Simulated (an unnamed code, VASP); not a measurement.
# Cross-check of MgTe between VASP and the unnamed code

One calculation is typed for both programs; each brings its own data sets and cutoff. How far apart do they land? The cell comes out of the VASP series on this material, whose earlier steps may have relaxed, scaled or displaced it; both programs get it as it stands.

Method: plane waves, with VASP 6.6.1 beside it; band structure at LDA, spin-orbit coupling, single point at LDA, spin-orbit coupling and band structure at LDA, in the unnamed code.

## Step 1: Set-up

The structure is cubic, space group Fm-3m (No. 225). The conventional cell has a = 5.945 Å, b = 5.945 Å, c = 5.945 Å, α = 90.00°, β = 90.00°, γ = 90.00°. Nearest to Mg lie 6 Te at 2.97 Å. Nearest to Te lie 6 Mg at 2.97 Å. Farther neighbours and most contacts between anions are not listed.

## Step 2: VASP: band structure, LDA, spin-orbit coupling

Levels along a path test the potential and the projectors away from the mesh points.

Lines of VASP's logs that name or quote its potential files are left out.

Input file INCAR:

```
SYSTEM = MgTe
PREC = Accurate
ENCUT = 400
EDIFF = 1E-06
NELM = 100
ISMEAR = 0
SIGMA = 0.02
LREAL = .FALSE.
ALGO = Normal
GGA = CA
LNONCOLLINEAR = .TRUE.
MAGMOM = 0 0 0 0 0 0
NBANDS = 20
GGA_COMPAT = .FALSE.
LASPH = .TRUE.
LSORBIT = .TRUE.
LORBIT = 11
LWAVE = .FALSE.
LCHARG = .FALSE.
KPAR = 4
ISIF = 2
```

Input file POSCAR:

```
MgTe
1.0
    0.0000000000      2.9723950000      2.9723950000
    2.9723950000      0.0000000000      2.9723950000
    2.9723950000      2.9723950000      0.0000000000
Mg Te
1 1
Direct
    0.0000000000      0.0000000000      0.0000000000
    0.5000000000      0.5000000000      0.5000000000
```

Input file KPOINTS:

```
Automatic mesh
0
Gamma
8 8 8
0 0 0
```

Input file KPOINTS_OPT:

```
Line mode
16
Line-mode
Reciprocal
  0.00000000   0.00000000   0.00000000 GAMMA
  0.50000000   0.00000000   0.50000000 X

  0.50000000   0.00000000   0.50000000 X
  0.50000000   0.25000000   0.75000000 W

  0.50000000   0.25000000   0.75000000 W
  0.37500000   0.37500000   0.75000000 K

  0.37500000   0.37500000   0.75000000 K
  0.00000000   0.00000000   0.00000000 GAMMA

  0.00000000   0.00000000   0.00000000 GAMMA
  0.50000000   0.50000000   0.50000000 L

  0.50000000   0.50000000   0.50000000 L
  0.62500000   0.25000000   0.62500000 U

  0.62500000   0.25000000   0.62500000 U
  0.50000000   0.25000000   0.75000000 W

  0.50000000   0.25000000   0.75000000 W
  0.50000000   0.50000000   0.50000000 L

  0.50000000   0.50000000   0.50000000 L
  0.37500000   0.37500000   0.75000000 K

  0.62500000   0.25000000   0.62500000 U
  0.50000000   0.00000000   0.50000000 X
```

PAW data sets: Mg and Te (LDA family, release 64).

Command:

```
$ mpirun -np 4 vasp_ncl
```

Numbers of over 12 decimals in the logs are rounded to 6 here.

The program printed:

```text
[banner, memory and clock lines left out]
running    4 mpi-ranks, on    1 nodes
 distrk:  each k-point on    1 cores,    4 groups
 distr:  one band on    1 cores,    1 groups

 POSCAR found type information on POSCAR MgTe
 POSCAR found :  2 types and       2 ions
 LDA part: xc-table for (Slater(with rela. corr.)+CA(PZ))
 , standard interpolation
 POSCAR, INCAR and KPOINTS ok, starting setup
 FFT: planning ... GRIDC
 FFT: planning ... GRID_SOFT
 FFT: planning ... GRID
 WAVECAR not read
 entering main loop
       N       E                     dE             d eps       ncg     rms          rms(c)
DAV:   1     0.198928671961E+02    0.19893E+02   -0.22563E+03  1160   0.499E+02
DAV:   2    -0.595986920107E+01   -0.25853E+02   -0.23847E+02  1544   0.934E+01
DAV:   3    -0.762534612571E+01   -0.16655E+01   -0.16544E+01  1476   0.238E+01
DAV:   4    -0.765045355955E+01   -0.25107E-01   -0.25103E-01  1504   0.347E+00
DAV:   5    -0.765089232466E+01   -0.43877E-03   -0.43876E-03  1400   0.420E-01    0.425E+00
DAV:   6    -0.745198899203E+01    0.19890E+00   -0.12772E-01  1268   0.205E+00    0.268E+00
DAV:   7    -0.740758584808E+01    0.44403E-01   -0.69498E-02  1320   0.143E+00    0.183E+00
DAV:   8    -0.740550576415E+01    0.20801E-02   -0.48525E-03  1516   0.407E-01    0.721E-01
DAV:   9    -0.740402515352E+01    0.14806E-02   -0.22660E-03  1236   0.253E-01    0.113E-01
DAV:  10    -0.740403063951E+01   -0.54860E-05   -0.85565E-05  1344   0.603E-02    0.483E-02
DAV:  11    -0.740402839189E+01    0.22476E-05   -0.16469E-06  1452   0.931E-03    0.308E-02
DAV:  12    -0.740402593477E+01    0.24571E-05   -0.15591E-06  1320   0.746E-03    0.576E-03
DAV:  13    -0.740402606833E+01   -0.13356E-06   -0.32523E-08   736   0.120E-03
   1 F= -.74040261E+01 E0= -.74040170E+01  d E =-.182251E-04  mag=     0.0000     0.0000     0.0000
 Start KPOINTS_OPT (optional k-point list driver)
k-point batch [1-29\160]
       N       E                     dE             ncg
DAV:   1     0.810181920985E+03   -0.39695E+04     1168
DAV:   2     0.102705819720E+03   -0.70748E+03     1476
DAV:   3     0.625997524884E+02   -0.40106E+02     1548
DAV:   4     0.619846993012E+02   -0.61505E+00     1644
DAV:   5     0.619786779438E+02   -0.60214E-02     1448
DAV:   6     0.619784309717E+02   -0.24697E-03     1632
DAV:   7     0.619784206584E+02   -0.10313E-04     1304
DAV:   8     0.619784201440E+02   -0.51441E-06     1212
[...]
k-point batch [146-160\160]
       N       E                     dE             ncg
DAV:   1     0.341538788379E+04   -0.31503E+04      600
DAV:   2     0.306233633216E+04   -0.35305E+03      780
DAV:   3     0.304340749123E+04   -0.18929E+02      824
DAV:   4     0.304310286890E+04   -0.30462E+00      788
DAV:   5     0.304309667071E+04   -0.61982E-02      768
DAV:   6     0.304309641293E+04   -0.25778E-03      820
DAV:   7     0.304309640489E+04   -0.80485E-05      704
DAV:   8     0.304309640450E+04   -0.38504E-06      592
```

From OUTCAR (step 2):

```text
ion  position               nearest neighbor table
   1  0.000  0.000  0.000-   2 2.97   2 2.97   2 2.97   2 2.97   2 2.97   2 2.97
   2  0.500  0.500  0.500-   1 2.97   1 2.97   1 2.97   1 2.97   1 2.97   1 2.97

  LATTYP: Found a face centered cubic cell.
 ALAT       =     5.9447900000

 Subroutine GETGRP returns: Found 48 space group operations
 (whereof 48 operations were pure point group operations)

The static configuration has the point symmetry O_h .

 Found     29 irreducible k-points:

   k-points           NKPTS =     29   k-points in BZ     NKDIM =     29   number of bands    NBANDS=     20

   dimension x,y,z NGX =    28 NGY =   28 NGZ =   28
   dimension x,y,z NGXF=    56 NGYF=   56 NGZF=   56

   ENCUT  =  400.0 eV  29.40 Ry    5.42 a.u.   6.86  6.86  6.86*2*pi/ulx,y,z

   NELECT =       8.0000    total number of electrons

 k-points in reciprocal lattice and weights: Automatic mesh
   0.00000000  0.00000000  0.00000000       0.002
   0.12500000  0.00000000  0.00000000       0.016
   0.25000000  0.00000000  0.00000000       0.016
   0.37500000  0.00000000  0.00000000       0.016
   0.50000000  0.00000000  0.00000000       0.008
   0.12500000  0.12500000  0.00000000       0.012
   0.25000000  0.12500000  0.00000000       0.047
   0.37500000  0.12500000  0.00000000       0.047
   0.50000000  0.12500000  0.00000000       0.047
[...]
-0.37500000  0.50000000  0.12500000       0.023
  -0.25000000  0.50000000  0.25000000       0.012

 average (electrostatic) potential at core
       1 -37.4880       2 -89.6398

 E-fermi :   4.7310

 k-point     1 :       0.0000    0.0000    0.0000
  band No.  band energies     occupation
    ...
      4       3.8035      1.00000
      5       4.7056      0.96369
      6       4.7056      0.96369
      7       4.7056      0.96369
      8       4.7056      0.96369
      9       6.4513      0.00000
     10       6.4513      0.00000
     11      10.3882      0.00000
     12      10.3882      0.00000
     13      10.3882      0.00000
    ...

 k-point     2 :       0.1250    0.0000    0.0000
  band No.  band energies     occupation
    ...
      4       3.0466      1.00000
      5       4.1283      1.00000
      6       4.1283      1.00000
      7       4.6111      1.00000
      8       4.6111      1.00000
      9       7.3738      0.00000
     10       7.3738      0.00000
     11      10.2142      0.00000
     12      10.2142      0.00000
     13      10.5375      0.00000
    ...

 k-point     3 :       0.2500    0.0000    0.0000
  band No.  band energies     occupation
    ...
      4       1.3967      1.00000
      5       3.8576      1.00000
      6       3.8576      1.00000
      7       4.4124      1.00000
      8       4.4124      1.00000
      9       7.7699      0.00000
     10       7.7699      0.00000
     11       9.7318      0.00000
     12       9.7318      0.00000
     13       9.7384      0.00000
    ...

  Total       -0.8068761     -0.8068761     -0.8068761      0.0000000      0.0000000     -0.0000000
  in kB      -24.6131868    -24.6131868    -24.6131868      0.0000000      0.0000000     -0.0000000
  external PRESSURE =     -24.6131868 kB  Pullay stress =       0.0000000 kB

  energy-cutoff  :      400.00
  volume of cell :       52.52
      direct lattice vectors                 reciprocal lattice vectors
     0.000000000  2.972395000  2.972395000    -0.168214521  0.168214521  0.168214521
     2.972395000  0.000000000  2.972395000     0.168214521 -0.168214521  0.168214521
     2.972395000  2.972395000  0.000000000     0.168214521  0.168214521 -0.168214521

 POSITION                                       TOTAL-FORCE (eV/Angst)
 -----------------------------------------------------------------------------------
      0.00000      0.00000      0.00000         0.000000      0.000000     -0.000000
      2.97240      2.97240      2.97240        -0.000000     -0.000000      0.000000
 -----------------------------------------------------------------------------------
    total drift:                                0.000000      0.000000      0.000000

  FREE ENERGIE OF THE ION-ELECTRON SYSTEM (eV)
  ---------------------------------------------------
  free  energy   TOTEN  =        -7.4040260683 eV

  energy  without entropy=       -7.4040078432  energy(sigma->0) =       -7.40401696

 Spin-Orbit-Coupling matrix elements
 Ion:    1  E_soc:     -0.0000967
 Ion:    2  E_soc:     -0.1917656

 total charge
# of ion       s       p       d       tot
------------------------------------------
    1        0.155   0.114   0.025   0.295
    2        1.353   2.132   0.014   3.500
--------------------------------------------------
tot          1.508   2.247   0.039   3.794

 magnetization (x)
# of ion       s       p       d       tot
------------------------------------------
    1        0.000  -0.000   0.000   0.000
    2        0.000   0.000   0.000   0.000
--------------------------------------------------
tot          0.000  -0.000   0.000   0.000

 magnetization (y)
# of ion       s       p       d       tot
------------------------------------------
    1        0.000   0.000   0.000   0.000
    2       -0.000   0.000   0.000  -0.000
--------------------------------------------------
tot         -0.000   0.000   0.000  -0.000

 magnetization (z)
# of ion       s       p       d       tot
------------------------------------------
    1       -0.000  -0.000   0.000  -0.000
    2       -0.000  -0.000   0.000  -0.000
--------------------------------------------------
tot         -0.000  -0.000   0.000  -0.000

[... 3 further parts left out ...]
```

The run ends at a pressure of -2.46 GPa.

## Step 3: unnamed code: band structure, LDA, spin-orbit coupling

The unnamed code runs on its fully relativistic PAW (standard-fr) files.

The same cell, functional (in two slightly different forms), mesh and smearing now go to the unnamed code, which takes its cutoff from its data sets.

Input file input.yaml:

```yaml
crystal:
  lattice:
    - [0.0, 2.972395, 2.972395]
    - [2.972395, 0.0, 2.972395]
    - [2.972395, 2.972395, 0.0]
  atoms:
    - { symbol: Mg, position: [0.0, 0.0, 0.0] }
    - { symbol: Te, position: [0.5, 0.5, 0.5] }
hamiltonian:
  xc: lda
  pseudopotentials: { kind: paw_fr }
magnetization:
  noncollinear: true
  spin_orbit: true
kpoints:
  mp_grid: { grid: [8, 8, 8] }
  band_path:
    path:
      - [0.0, 0.0, 0.0]
      - [0.16667, 0.0, 0.16667]
      - [0.33333, 0.0, 0.33333]
      - [0.5, 0.0, 0.5]
      - [0.5, 0.08333, 0.58333]
      - [0.5, 0.18333, 0.68333]
      - [0.5, 0.25, 0.75]
      - [0.45, 0.3, 0.75]
      - [0.40833, 0.34167, 0.75]
      - [0.35, 0.35, 0.7]
      - [0.225, 0.225, 0.45]
      - [0.075, 0.075, 0.15]
      - [0.03333, 0.03333, 0.03333]
      - [0.23333, 0.23333, 0.23333]
      - [0.4, 0.4, 0.4]
      - [0.51667, 0.46667, 0.51667]
      - [0.55833, 0.38333, 0.55833]
      - [0.60833, 0.28333, 0.60833]
      - [0.60833, 0.25, 0.64167]
      - [0.55833, 0.25, 0.69167]
      - [0.51667, 0.25, 0.73333]
      - [0.5, 0.3, 0.7]
      - [0.5, 0.38333, 0.61667]
      - [0.5, 0.48333, 0.51667]
      - [0.475, 0.475, 0.55]
      - [0.425, 0.425, 0.65]
      - [0.38333, 0.38333, 0.73333]
      - [0.59167, 0.18333, 0.59167]
      - [0.55, 0.1, 0.55]
      - [0.5, 0.0, 0.5]
    npoints: 1
scf:
  occupations: { method: gaussian, width: 0.02 }
  n_extra_bands: 14
output:
  forces: true
  stress: true
  eigenvalues: true
  write_density: true
  write_potential: true
  elf: true
  volumetric_format: npy
```

Command:

```
$ dft run input.yaml --threads 2 --pin off --max-ram 4608MiB --backend cpu --events-out ev --progress --plain --runs-dir out
```

The program printed:

```text
scf.n_extra_bands = 14 over 26 filled bands (N_el = 26.0): the run solves 40 bands
Engine: dft, aarch64-unknown-linux-gnu
Pseudopotentials: kind: paw_fr
Pseudopotential: Mg, paw_fr, valence charge 10, recommended cutoff 420 eV (normal), Mg.paw#standard-fr
Pseudopotential: Te, paw_fr, valence charge 16, recommended cutoff 420 eV (normal), Te.paw#standard-fr
Functional definition: SPW92
  exchange = slater_x
  correlation = pw_c
non-collinear run that drives no moment, with spin-orbit: no starting moment large enough to seed its density (crystal.atoms[].spin), no starting occupations that ask for one, no magnetisation constraint and no magnetic field, so the semilocal B_xc is pinned to zero
Crystal: 2 atoms, lattice volume = 52.523 Å³
Basis set: ecut = 420 eV, 965 PW (Γ)
Bands: 40, of which v1, the nominal top of the filled ones, is band 26 counted from 1 (25 counted from 0)
Symmetry: 48 space group operations + 48 with time reversal
Magnetic group: BNS 225.117 (UNI 1619), of the structure as read, at distance tolerance 3.7e-5 Å
k-points: 29 of 512
Projection manifold: j_resolved (fully-relativistic pseudo-atomic orbitals)
Non-local potential: Mg, projectors of the file, l = 0: 3, l = 1: 4, l = 2: 2
Non-local potential: Te, projectors of the file, l = 0: 2, l = 1: 4, l = 2: 4, l = 3: 4
PAW form: soft (Blöchl's): semilocal exchange-correlation on the pseudo side does not see the compensation charge
PAW frozen core: Mg, regenerated for the run's functional, and the local potential with it (the file was generated under x = pbe(κ = 0.804, μ = 0.219515), c = pbe(β = 0.066725))
PAW frozen core: Te, regenerated for the run's functional, and the local potential with it (the file was generated under x = pbe(κ = 0.804, μ = 0.219515), c = pbe(β = 0.066725))
PAW one-centre angular grid: Mg, 110 points (default); XC on 64 Gauss nodes
PAW one-centre angular grid: Te, 590 points (default); XC on 64 Gauss nodes
Initial density: superposition of atomic densities (chi_scale 0.1, normalization cell, long waves kept (reshape's long-wave potential 0.00 eV rms))
Initial wavefunctions: pseudopotential atomic-orbital guess
Functional: x = slater, c = lda
SCF iter   1: F=—  HF=-8733.154945 eV  |F-HF|=—  |Δ(HF+E_count)|=         —  Δρ=2.56e-2  dr2=1.97e-1  dr2_m=0.00e0 (ungated)  ethr=3.10e-3  |M|=0.00e0 ∫|m|=0.00e0 μB  |m|>n=0.0e0 m-floor=0.0e0 τ_xc=0.0e0  β_m=0.30  ⟨swp⟩=8.0  Hψ=3102  notcnv=0  defer=82
preconditioner: auto → none  [insulator: Δε(μ)=0.032 eV  Ē_g=11.461 eV  σ=0.020 eV  W_gap=0.61  n_scr=14 (ndim 8)  ℏωp=14.5 eV  f_vac=0.000  D(μ)=0.35/eV (n_scr^D=0)  ε∞_Penn≈2.6]
SCF iter   2: F=—  HF=-8733.119745 eV  |F-HF|=—  |Δ(HF+E_count)|=   3.52e-2  Δρ=1.62e-2  dr2=8.00e-2  dr2_m=0.00e0 (ungated)  ethr=7.56e-4  |M|=0.00e0 ∫|m|=0.00e0 μB  |m|>n=0.0e0 m-floor=0.0e0 τ_xc=0.0e0  β_m=0.53  ⟨swp⟩=2.0  Hψ=784  notcnv=0  defer=228
SCF iter   3: F=—  HF=-8733.110854 eV  |F-HF|=—  |Δ(HF+E_count)|=   8.89e-3  Δρ=2.23e-3  dr2=1.44e-3  dr2_m=0.00e0 (ungated)  ethr=3.08e-4  |M|=0.00e0 ∫|m|=0.00e0 μB  |m|>n=0.0e0 m-floor=0.0e0 τ_xc=0.0e0  β_m=0.57  ⟨swp⟩=3.0  Hψ=891  notcnv=0  defer=228
SCF iter   4: F=—  HF=-8733.111235 eV  |F-HF|=—  |Δ(HF+E_count)|=   3.81e-4  Δρ=3.35e-4  dr2=2.97e-5  dr2_m=0.00e0 (ungated)  ethr=5.53e-6  |M|=0.00e0 ∫|m|=0.00e0 μB  |m|>n=0.0e0 m-floor=0.0e0 τ_xc=0.0e0  β_m=0.63  ⟨swp⟩=2.4  Hψ=830  notcnv=0  defer=228
SCF iter   5: F=—  HF=-8733.111266 eV  |F-HF|=—  |Δ(HF+E_count)|=   3.03e-5  Δρ=4.74e-5  dr2=5.88e-7  dr2_m=0.00e0 (ungated)  ethr=1.14e-7  |M|=0.00e0 ∫|m|=0.00e0 μB  |m|>n=0.0e0 m-floor=0.0e0 τ_xc=0.0e0  β_m=0.75  ⟨swp⟩=2.7  Hψ=790  notcnv=0  defer=228
SCF iter   6: F=-8733.111266 eV  HF=-8733.111266 eV  |F-HF|=3.12e-8  |Δ(HF+E_count)|=   5.25e-7  Δρ=8.14e-6  dr2=2.72e-8  dr2_m=0.00e0 (ungated)  ethr=3.85e-10  |M|=0.00e0 ∫|m|=0.00e0 μB  |m|>n=0.0e0 m-floor=0.0e0 τ_xc=0.0e0  ⟨swp⟩=15.7  Hψ=4696  notcnv=0
SCF 1 converged in 6 iterations: F = -8733.111266 eV  dr2 = 2.72e-8
  greatest PAW one-centre occupation: 1.000 electrons in one spin orbital (limit 2), on the Mg atom at site 0 (counted from 0), in its partial waves of l = 0
NSCF: frozen V_eff on 30 k-points
SCF converged after 6 iterations
Magnetization: |M| = 0.0000 μB,  M = (+0.0000, +0.0000, +0.0000) μB
Absolute magnetization: 0.0000 μB (∫|m|)
  site 0: m = (+0.0000, +0.0000, +0.0000) μB, |m| = 0.0000 μB  (R = 1.23 Å)
  site 1: m = (+0.0000, +0.0000, +0.0000) μB, |m| = 0.0000 μB  (R = 1.23 Å)
Free energy (F): -8733.111266 eV
Harris-Foulkes:  -8733.111266 eV  (|F-HF|=3.12e-8)
Internal energy: -8733.111259 eV  (E = F + TS)
E sigma→0 (E₀):  -8733.111263 eV
Entropy (-TS):   -0.000007 eV (-0.003 meV/atom)
Fermi energy:    7.751672 eV
--- Per-component energies (eV) ---
  E_band       = -604.468176
  E_kinetic    = 258.994699
  E_local      = -2795.956138  (includes V_loc(G=0)·N_el)
  E_nonlocal   = -207.582418
  E_hartree    = 1348.487061
  E_xc         = -153.298390
  E_vxc        = -143.112928  (∫ρ·V_xc dr)
  E_paw        = -4785.464127  (= ΣΔE_a)
  E_vpaw       = -413.795705  (= ΣTr[D̂ρ^β])
  E_aug_tail   = -0.000245  (compensation charges beyond the density's cutoff)
  E_ewald      = -2399.127958
  E_core_change = 0.836258  (= ΣΔE_core)
  E_smearing   = -0.000007  (= −TS)
  E_closure    = 0.000000  (closes the sum)
  Σ components = -8733.111266   (vs F -8733.111266, Δ=0.00e0)
--- Forces (eV/Å), atoms counted from 1 ---
  atom   1  Mg    -0.00000000     0.00000000     0.00000000
  atom   2  Te     0.00000000    -0.00000000     0.00000000
  max |Σ_I F_I| component: 3.06e-29 eV/Å
--- Stress (GPa, compression-positive) ---
       -2.334324       0.000000       0.000000
        0.000000      -2.334324       0.000000
       -0.000000      -0.000000      -2.334324
  P = ⅓ Tr σ = -2.3343 GPa (-23.343 kbar)
--- Band table (eV; the first three rows and the last of 29) ---
  k-point 0: bands = [... 22 lower, 7.7196, 7.7196, 7.7196, 7.7196, 9.4378, 9.4378, 13.4655, 13.4655, ... 10 higher]
  k-point 1: bands = [... 22 lower, 7.1278, 7.1278, 7.6254, 7.6254, 10.3662, 10.3662, 13.2650, 13.2650, ... 10 higher]
  k-point 2: bands = [... 22 lower, 6.8507, 6.8507, 7.4271, 7.4271, 10.7800, 10.7800, 12.7881, 12.7881, ... 10 higher]
  k-point 28: bands = [... 22 lower, 4.3654, 4.3654, 4.7324, 4.7324, 10.6033, 10.6033, 12.6546, 12.6546, ... 10 higher]
```

The job ended after 9.4 s (2 threads of Arm Neoverse V1, shared host; peak memory 0.46 GiB).

[end of part 1 of 2]

[Lines on the potential files, build, host, timing and source positions are cut from VASP's logs without a mark.]

[Logs are printed without paths, hosts, clocks, repeated set-up lines and the standing remarks that a program may print on its own settings, such as how far it seeks lower states.]

[Hosts, paths, dates, database ids (printed as entryN), source tags and the programs' standing remarks are cut or masked in the printed files.]
